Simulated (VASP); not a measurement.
# GeSb4Te7: cell size against the level of theory, part 4 of 5

Wanted: equilibrium cells of GeSb4Te7 at many levels, with their cost. LASPH is on for some levels and off for others; the table marks which. The start is a computed cell from the Materials Project.

VASP 6.6.1, plane waves and PAW; the level of theory is named at each step.

So far. Step 4 (Relaxation with PBE): It ends at 33.20 Å³/atom, +1.5 % from the start, with 0.00 GPa left. The conventional cell has a = 4.314 and c = 24.723 Å. Step 5 (Relaxation with r2SCAN): It ends at 33.00 Å³/atom, +0.9 % from the start, with 0.03 GPa left. The conventional cell has a = 4.284 and c = 24.919 Å.

## Step 6: Relaxation with PBE + D3(BJ)

This step: PBE with D3(BJ); plane waves and PAW (Ge_d, Sb, Te) (VASP 6.6.1).

A dispersion term adds the long-range attraction that semilocal functionals lack. D3 with Becke-Johnson damping keeps a finite attraction at short range.

INCAR reads:

```
SYSTEM = GeSb4Te7
PREC = Accurate
ENCUT = 520
EDIFF = 1E-06
NELM = 100
ISMEAR = -1
SIGMA = 0.05
LREAL = .FALSE.
ALGO = Normal
GGA = PE
IVDW = 12
NBANDS = 50
LORBIT = 11
LWAVE = .FALSE.
LCHARG = .FALSE.
KPAR = 2
NCORE = 4
IBRION = 2
NSW = 60
ISIF = 3
EDIFFG = -0.01
```

POSCAR reads:

```
GeSb4Te7
1.0
    4.2893002584      0.0000000000      0.0000000000
   -2.1446501292      3.7146429882      0.0000000000
    0.0000000000      0.0000000000     24.6377784500
Ge Sb Te
1 4 7
Direct
    0.0000000000      0.0000000000      0.5000000000
    0.6666666700      0.3333333300      0.9188986200
    0.3333333300      0.6666666700      0.3497515000
    0.3333333300      0.6666666700      0.0811013800
    0.6666666700      0.3333333300      0.6502485000
    0.3333333300      0.6666666700      0.8497318700
    0.6666666700      0.3333333300      0.1502681300
    0.0000000000      0.0000000000      0.7189782900
    0.6666666700      0.3333333300      0.4313943000
    0.3333333300      0.6666666700      0.5686057000
    0.0000000000      0.0000000000      0.0000000000
    0.0000000000      0.0000000000      0.2810217100
```

KPOINTS reads:

```
Automatic mesh
0
Gamma
5 5 1
0 0 0
```

The projector-augmented-wave data sets are Ge_d, Sb and Te (PBE family, release 64).

The run is started by

```console
mpirun -np 8 vasp_std
```

The program printed:

```text
[... set-up lines as in an earlier step ...]
 entering main loop
       N       E                     dE             d eps       ncg     rms          rms(c)
[... 16 cycles as in an earlier step ...]
   1 F= -.49643890E+02 E0= -.49643652E+02  d E =-.496439E+02
[... from here on, the cycles between the ionic steps are left out ...]
   2 F= -.49697727E+02 E0= -.49697424E+02  d E =-.538368E-01
   4 F= -.49719241E+02 E0= -.49718982E+02  d E =-.165493E-01
   7 F= -.49756291E+02 E0= -.49755897E+02  d E =-.297100E-01
  10 F= -.49767729E+02 E0= -.49767184E+02  d E =-.730298E-02
  13 F= -.49776040E+02 E0= -.49775277E+02  d E =-.156139E-01
  16 F= -.49799573E+02 E0= -.49797937E+02  d E =-.235325E-01
  19 F= -.49809932E+02 E0= -.49808853E+02  d E =-.238557E-02
  22 F= -.49812508E+02 E0= -.49811515E+02  d E =-.257539E-02
  25 F= -.49814049E+02 E0= -.49813124E+02  d E =-.552746E-03
  28 F= -.49815009E+02 E0= -.49814100E+02  d E =-.904968E-03
  31 F= -.49815490E+02 E0= -.49814571E+02  d E =-.836734E-04
  34 F= -.49815589E+02 E0= -.49814656E+02  d E =-.990756E-04
  36 F= -.49815655E+02 E0= -.49814716E+02  d E =-.656217E-04
  37 F= -.49815690E+02 E0= -.49814739E+02  d E =-.355090E-04
 trial-energy change:   -0.000036  1 .order   -0.000036   -0.000054   -0.000018
 step:   1.2297(harm=  1.2297)  dis= 0.00212  next Energy=   -49.815695 (dE=-0.407E-04)
 reached required accuracy - stopping structural energy minimisation
```

Run time: 7.9 min. Hardware: 8 MPI ranks of AMD EPYC 7R43, shared host; peak memory 1.8 GiB; 62 min of CPU time.

Parts of OUTCAR (step 6):

```text
 Edisp (eV)   -5.39542

 Edisp (eV)   -5.39788

  Total       0.01447     0.01447    -0.06872     0.00000     0.00000     0.00000
  in kB       0.06317     0.06317    -0.29991     0.00000     0.00000     0.00000
  external pressure =       -0.06 kB  Pullay stress =        0.00 kB

 POSITION                                       TOTAL-FORCE (eV/Angst)
 -----------------------------------------------------------------------------------
      0.00000      0.00000     11.68711         0.000000      0.000000     -0.000000
      2.12931      1.22936     21.41448        -0.000000     -0.000000     -0.003866
     -0.00000      2.45872      8.03995         0.000000      0.000000      0.005256
     -0.00000      2.45872      1.95974         0.000000      0.000000      0.003866
      2.12931      1.22936     15.33427        -0.000000     -0.000000     -0.005256
     -0.00000      2.45872     19.69317        -0.000000     -0.000000     -0.001997
      2.12931      1.22936      3.68105         0.000000      0.000000      0.001997
      0.00000      0.00000     17.04871        -0.000000     -0.000000     -0.001434
      2.12931      1.22936     10.02727        -0.000000     -0.000000     -0.004500
     -0.00000      2.45872     13.34695         0.000000      0.000000      0.004500
      0.00000      0.00000      0.00000         0.000000     -0.000000     -0.000000
      0.00000      0.00000      6.32551         0.000000      0.000000      0.001434
 -----------------------------------------------------------------------------------
    total drift:                               -0.000000     -0.000000      0.000000

  FREE ENERGIE OF THE ION-ELECTRON SYSTEM (eV)
  ---------------------------------------------------
  free  energy   TOTEN  =       -49.8156900796 eV

  energy  without entropy=      -49.8137874330  energy(sigma->0) =      -49.81473876

[... 2 parts as in an earlier step ...]

[... 2 further parts left out ...]
[key lines of the parts left out:]
E-fermi :   6.9512
```

It ends at 30.59 Å³/atom, -6.5 % from the start, with -0.01 GPa left. The conventional cell has a = 4.259 and c = 23.374 Å. Against plain PBE, the dispersion term moves a by -1.3 % and c by -5.5 %.

## Step 7: Relaxation with r2SCAN + rVV10

This step: r2SCAN with rVV10; plane waves and PAW (Ge_d, Sb, Te) (VASP 6.6.1).

LUSE_VDW switches on a nonlocal correlation term for dispersion.

INCAR, as its differences from that of step 6:

```diff
@@ -9,4 +9,8 @@
 ALGO = Normal
-GGA = PE
-IVDW = 12
+METAGGA = R2SCAN
+LUSE_VDW = .TRUE.
+IVDW_NL = 2
+BPARAM = 11.95
+CPARAM = 0.0093
+LASPH = .TRUE.
 NBANDS = 50
```

POSCAR is that of step 6.

KPOINTS is that of step 6.

The run is started by

```console
mpirun -np 8 vasp_std
```

The program printed:

```text
[banner, memory and clock lines left out]
running    8 mpi-ranks, on    1 nodes
[...]
|                                                                             |
|               ----> ADVICE to this user running VASP <----                  |
|                                                                             |
|     You have switched on vdW-DFT.                                           |
|     This routine was written and supplied by Jiri Klimes. We recommend      |
|     that you carefully read and cite the following publications:            |
|       J. Klimes, D.R. Bowler, A. Michelides                                 |
|          J. Phys.: Cond Matt. 22 022201 (2010)                              |
|       J. Klimes, D.R. Bowler, A. Michelides                                 |
|          Phys. Rev. B. 83, 195131 (2011)                                    |
|     and references therein.                                                 |
|                                                                             |

[...]
2 F= -.29383667E+03 E0= -.29383653E+03  d E =-.888659E-02
   3 F= -.29383978E+03 E0= -.29383965E+03  d E =-.119969E-01
   4 F= -.29383977E+03 E0= -.29383965E+03  d E =-.119932E-01
   5 F= -.29384154E+03 E0= -.29384141E+03  d E =-.176854E-02
   6 F= -.29384243E+03 E0= -.29384230E+03  d E =-.266175E-02
   7 F= -.29384304E+03 E0= -.29384290E+03  d E =-.606059E-03
   8 F= -.29384355E+03 E0= -.29384341E+03  d E =-.111781E-02
   9 F= -.29384399E+03 E0= -.29384385E+03  d E =-.443243E-03
  10 F= -.29384397E+03 E0= -.29384382E+03  d E =-.419363E-03
  11 F= -.29384403E+03 E0= -.29384389E+03  d E =-.482148E-03
  12 F= -.29384435E+03 E0= -.29384420E+03  d E =-.313896E-03
  13 F= -.29384514E+03 E0= -.29384499E+03  d E =-.110968E-02
  14 F= -.29384608E+03 E0= -.29384590E+03  d E =-.204445E-02
  15 F= -.29384514E+03 E0= -.29384492E+03  d E =-.110488E-02
  16 F= -.29384619E+03 E0= -.29384601E+03  d E =-.215985E-02
  17 F= -.29384648E+03 E0= -.29384629E+03  d E =-.288474E-03
  18 F= -.29384650E+03 E0= -.29384630E+03  d E =-.304155E-03
  19 F= -.29384653E+03 E0= -.29384633E+03  d E =-.293584E-04
 trial-energy change:   -0.000029  1 .order   -0.000021   -0.000145    0.000103
 step:   0.8648(harm=  0.7999)  dis= 0.00146  next Energy=  -293.846545 (dE=-0.479E-04)
 reached required accuracy - stopping structural energy minimisation
```

Elapsed: 25 min, on 8 MPI ranks; peak memory 3.2 GiB; 3.3 h of CPU time.

From OUTCAR (step 7):

```text
  Total        0.0984383      0.0984383      0.0944150     -0.0000000      0.0000000     -0.0000000
  in kB        0.4113120      0.4113120      0.3945010     -0.0000000      0.0000000     -0.0000000
  external PRESSURE =       0.4057083 kB  Pullay stress =       0.0000000 kB

 POSITION                                       TOTAL-FORCE (eV/Angst)
 -----------------------------------------------------------------------------------
      0.00000      0.00000     12.13825         0.000000     -0.000000      0.000000
      2.13532      1.23283     22.29330         0.000000      0.000000      0.007308
     -0.00000      2.46566      8.45747        -0.000000     -0.000000     -0.008417
     -0.00000      2.46566      1.98320        -0.000000     -0.000000     -0.007308
      2.13532      1.23283     15.81903         0.000000      0.000000      0.008417
     -0.00000      2.46566     20.58553         0.000000      0.000000      0.004807
      2.13532      1.23283      3.69097        -0.000000     -0.000000     -0.004807
      0.00000      0.00000     17.51308         0.000000      0.000000      0.006560
      2.13532      1.23283     10.46874         0.000000      0.000000      0.005995
     -0.00000      2.46566     13.80776        -0.000000     -0.000000     -0.005995
      0.00000      0.00000     24.27650         0.000000      0.000000      0.000000
      0.00000      0.00000      6.76342        -0.000000     -0.000000     -0.006560
 -----------------------------------------------------------------------------------
    total drift:                               -0.000000     -0.000000      0.000000

  FREE ENERGIE OF THE ION-ELECTRON SYSTEM (eV)
  ---------------------------------------------------
  free  energy   TOTEN  =      -293.8465267467 eV

  energy  without entropy=     -293.8461313137  energy(sigma->0) =     -293.84632903

[... 2 parts as in an earlier step ...]

[... 2 further parts left out ...]
[key lines of the parts left out:]
E-fermi :   6.3342
```

It ends at 31.95 Å³/atom, -2.3 % from the start, with 0.04 GPa left. The conventional cell has a = 4.271 and c = 24.276 Å. Against plain r2SCAN, the dispersion term moves a by -0.3 % and c by -2.6 %.

## Step 8: Relaxation with optB88-vdW

This step: optB88-vdW; plane waves and PAW (Ge_d, Sb, Te) (VASP 6.6.1).

optB88-vdW pairs nonlocal correlation with a B88-type exchange refitted to the binding of molecular dimers.

INCAR, as its differences from that of step 7:

```diff
@@ -9,7 +9,7 @@
 ALGO = Normal
-METAGGA = R2SCAN
+GGA = BO
+AGGAC = 0
 LUSE_VDW = .TRUE.
-IVDW_NL = 2
-BPARAM = 11.95
-CPARAM = 0.0093
+PARAM1 = 0.1833333333
+PARAM2 = 0.22
 LASPH = .TRUE.
```

POSCAR is that of step 7.

KPOINTS is that of step 7.

The run is started by

```console
mpirun -np 8 vasp_std
```

The program printed:

```text
[banner, memory and clock lines left out]
running    8 mpi-ranks, on    1 nodes
[...]
[... a notice as in an earlier step ...]

 [... a notice as in an earlier step ...]

 LDA part: xc-table for (Slater+PW92), standard interpolation
 POSCAR, INCAR and KPOINTS ok, starting setup
[...]
entering main loop
       N       E                     dE             d eps       ncg     rms          rms(c)
DAV:   1     0.581148820168E+03    0.58115E+03   -0.27336E+04   528   0.150E+03
DAV:   2     0.662665232097E+02   -0.51488E+03   -0.49157E+03   564   0.308E+02
DAV:   3    -0.146780559380E+02   -0.80945E+02   -0.77077E+02   606   0.122E+02
DAV:   4    -0.198907920437E+02   -0.52127E+01   -0.50776E+01   590   0.339E+01
[...]
DAV:  14    -0.197514915035E+02   -0.65197E-05   -0.31301E-05   720   0.316E-02    0.100E-02
DAV:  15    -0.197514917839E+02   -0.28042E-06   -0.13072E-05   582   0.145E-02    0.850E-03
DAV:  16    -0.197514915742E+02    0.20972E-06   -0.25708E-06   472   0.568E-03
   1 F= -.19751492E+02 E0= -.19751297E+02  d E =-.197515E+02
[... from here on, the cycles between the ionic steps are left out ...]
   2 F= -.19772481E+02 E0= -.19772333E+02  d E =-.209899E-01
   3 F= -.19780450E+02 E0= -.19780288E+02  d E =-.289584E-01
   5 F= -.19787774E+02 E0= -.19787595E+02  d E =-.732421E-02
   7 F= -.19792607E+02 E0= -.19792387E+02  d E =-.168381E-02
   9 F= -.19801729E+02 E0= -.19801454E+02  d E =-.108059E-01
  11 F= -.19811314E+02 E0= -.19811039E+02  d E =-.958499E-02
  13 F= -.19812671E+02 E0= -.19812395E+02  d E =-.109421E-01
  15 F= -.19813987E+02 E0= -.19813721E+02  d E =-.131573E-02
  17 F= -.19814835E+02 E0= -.19814563E+02  d E =-.849657E-03
  19 F= -.19816102E+02 E0= -.19815809E+02  d E =-.789588E-03
  21 F= -.19817236E+02 E0= -.19816913E+02  d E =-.220290E-03
  23 F= -.19817443E+02 E0= -.19817120E+02  d E =-.427594E-03
  25 F= -.19817671E+02 E0= -.19817347E+02  d E =-.227839E-03
  26 F= -.19817696E+02 E0= -.19817373E+02  d E =-.249292E-04
 trial-energy change:   -0.000025  1 .order   -0.000023   -0.000039   -0.000007
 step:   2.0930(harm=  2.0930)  dis= 0.00106  next Energy=   -19.817694 (dE=-0.236E-04)
 reached required accuracy - stopping structural energy minimisation
```

It took 24 min on 8 MPI ranks; peak memory 3.8 GiB; 3.1 h of CPU time.

From OUTCAR (step 8):

```text
  Total        0.0338407      0.0338407      0.0237112     -0.0000000      0.0000000      0.0000000
  in kB        0.1385796      0.1385796      0.0970988     -0.0000000      0.0000000      0.0000000
  external PRESSURE =       0.1247526 kB  Pullay stress =       0.0000000 kB

 POSITION                                       TOTAL-FORCE (eV/Angst)
 -----------------------------------------------------------------------------------
      0.00000     -0.00000     12.03308        -0.000000      0.000000      0.000000
      2.16634      1.25074     22.06638         0.000000     -0.000000      0.002848
     -0.00000      2.50147      8.30992        -0.000000      0.000000     -0.000862
     -0.00000      2.50147      1.99979        -0.000000      0.000000     -0.002848
      2.16634      1.25074     15.75625         0.000000     -0.000000      0.000862
     -0.00000      2.50147     20.34074        -0.000000      0.000000     -0.000328
      2.16634      1.25074      3.72543         0.000000     -0.000000      0.000328
      0.00000     -0.00000     17.47119         0.000000     -0.000000      0.003545
      2.16634      1.25074     10.33899        -0.000000      0.000000     -0.006736
     -0.00000      2.50147     13.72718         0.000000     -0.000000      0.006736
      0.00000      0.00000      0.00000        -0.000000     -0.000000      0.000000
      0.00000     -0.00000      6.59498        -0.000000      0.000000     -0.003545
 -----------------------------------------------------------------------------------
    total drift:                                0.000000     -0.000000      0.000000

  FREE ENERGIE OF THE ION-ELECTRON SYSTEM (eV)
  ---------------------------------------------------
  free  energy   TOTEN  =       -19.8176956628 eV

  energy  without entropy=      -19.8170500258  energy(sigma->0) =      -19.81737284

[... 2 parts as in an earlier step ...]

[... 2 further parts left out ...]
[key lines of the parts left out:]
E-fermi :   6.0088
```

It ends at 32.60 Å³/atom, -0.3 % from the start, with 0.01 GPa left. The conventional cell has a = 4.333 and c = 24.066 Å.

(Continued in part 5 of 5.)

[Lines on the potential files, build, host, timing and source positions are cut from VASP's logs without a mark.]

[Logs are printed without paths, hosts, clocks, repeated set-up lines and the standing remarks that a program may print on its own settings, such as how far it seeks lower states.]

[Hosts, paths, dates, database ids (printed as entryN), source tags and the programs' standing remarks are cut or masked in the printed files.]

[A measured line is paired with the nearest computed mode of its activity, which favours agreement.]

[In band tables of VASP the shares of atoms and orbitals are scaled to a sum of 1 inside the atoms' spheres.]
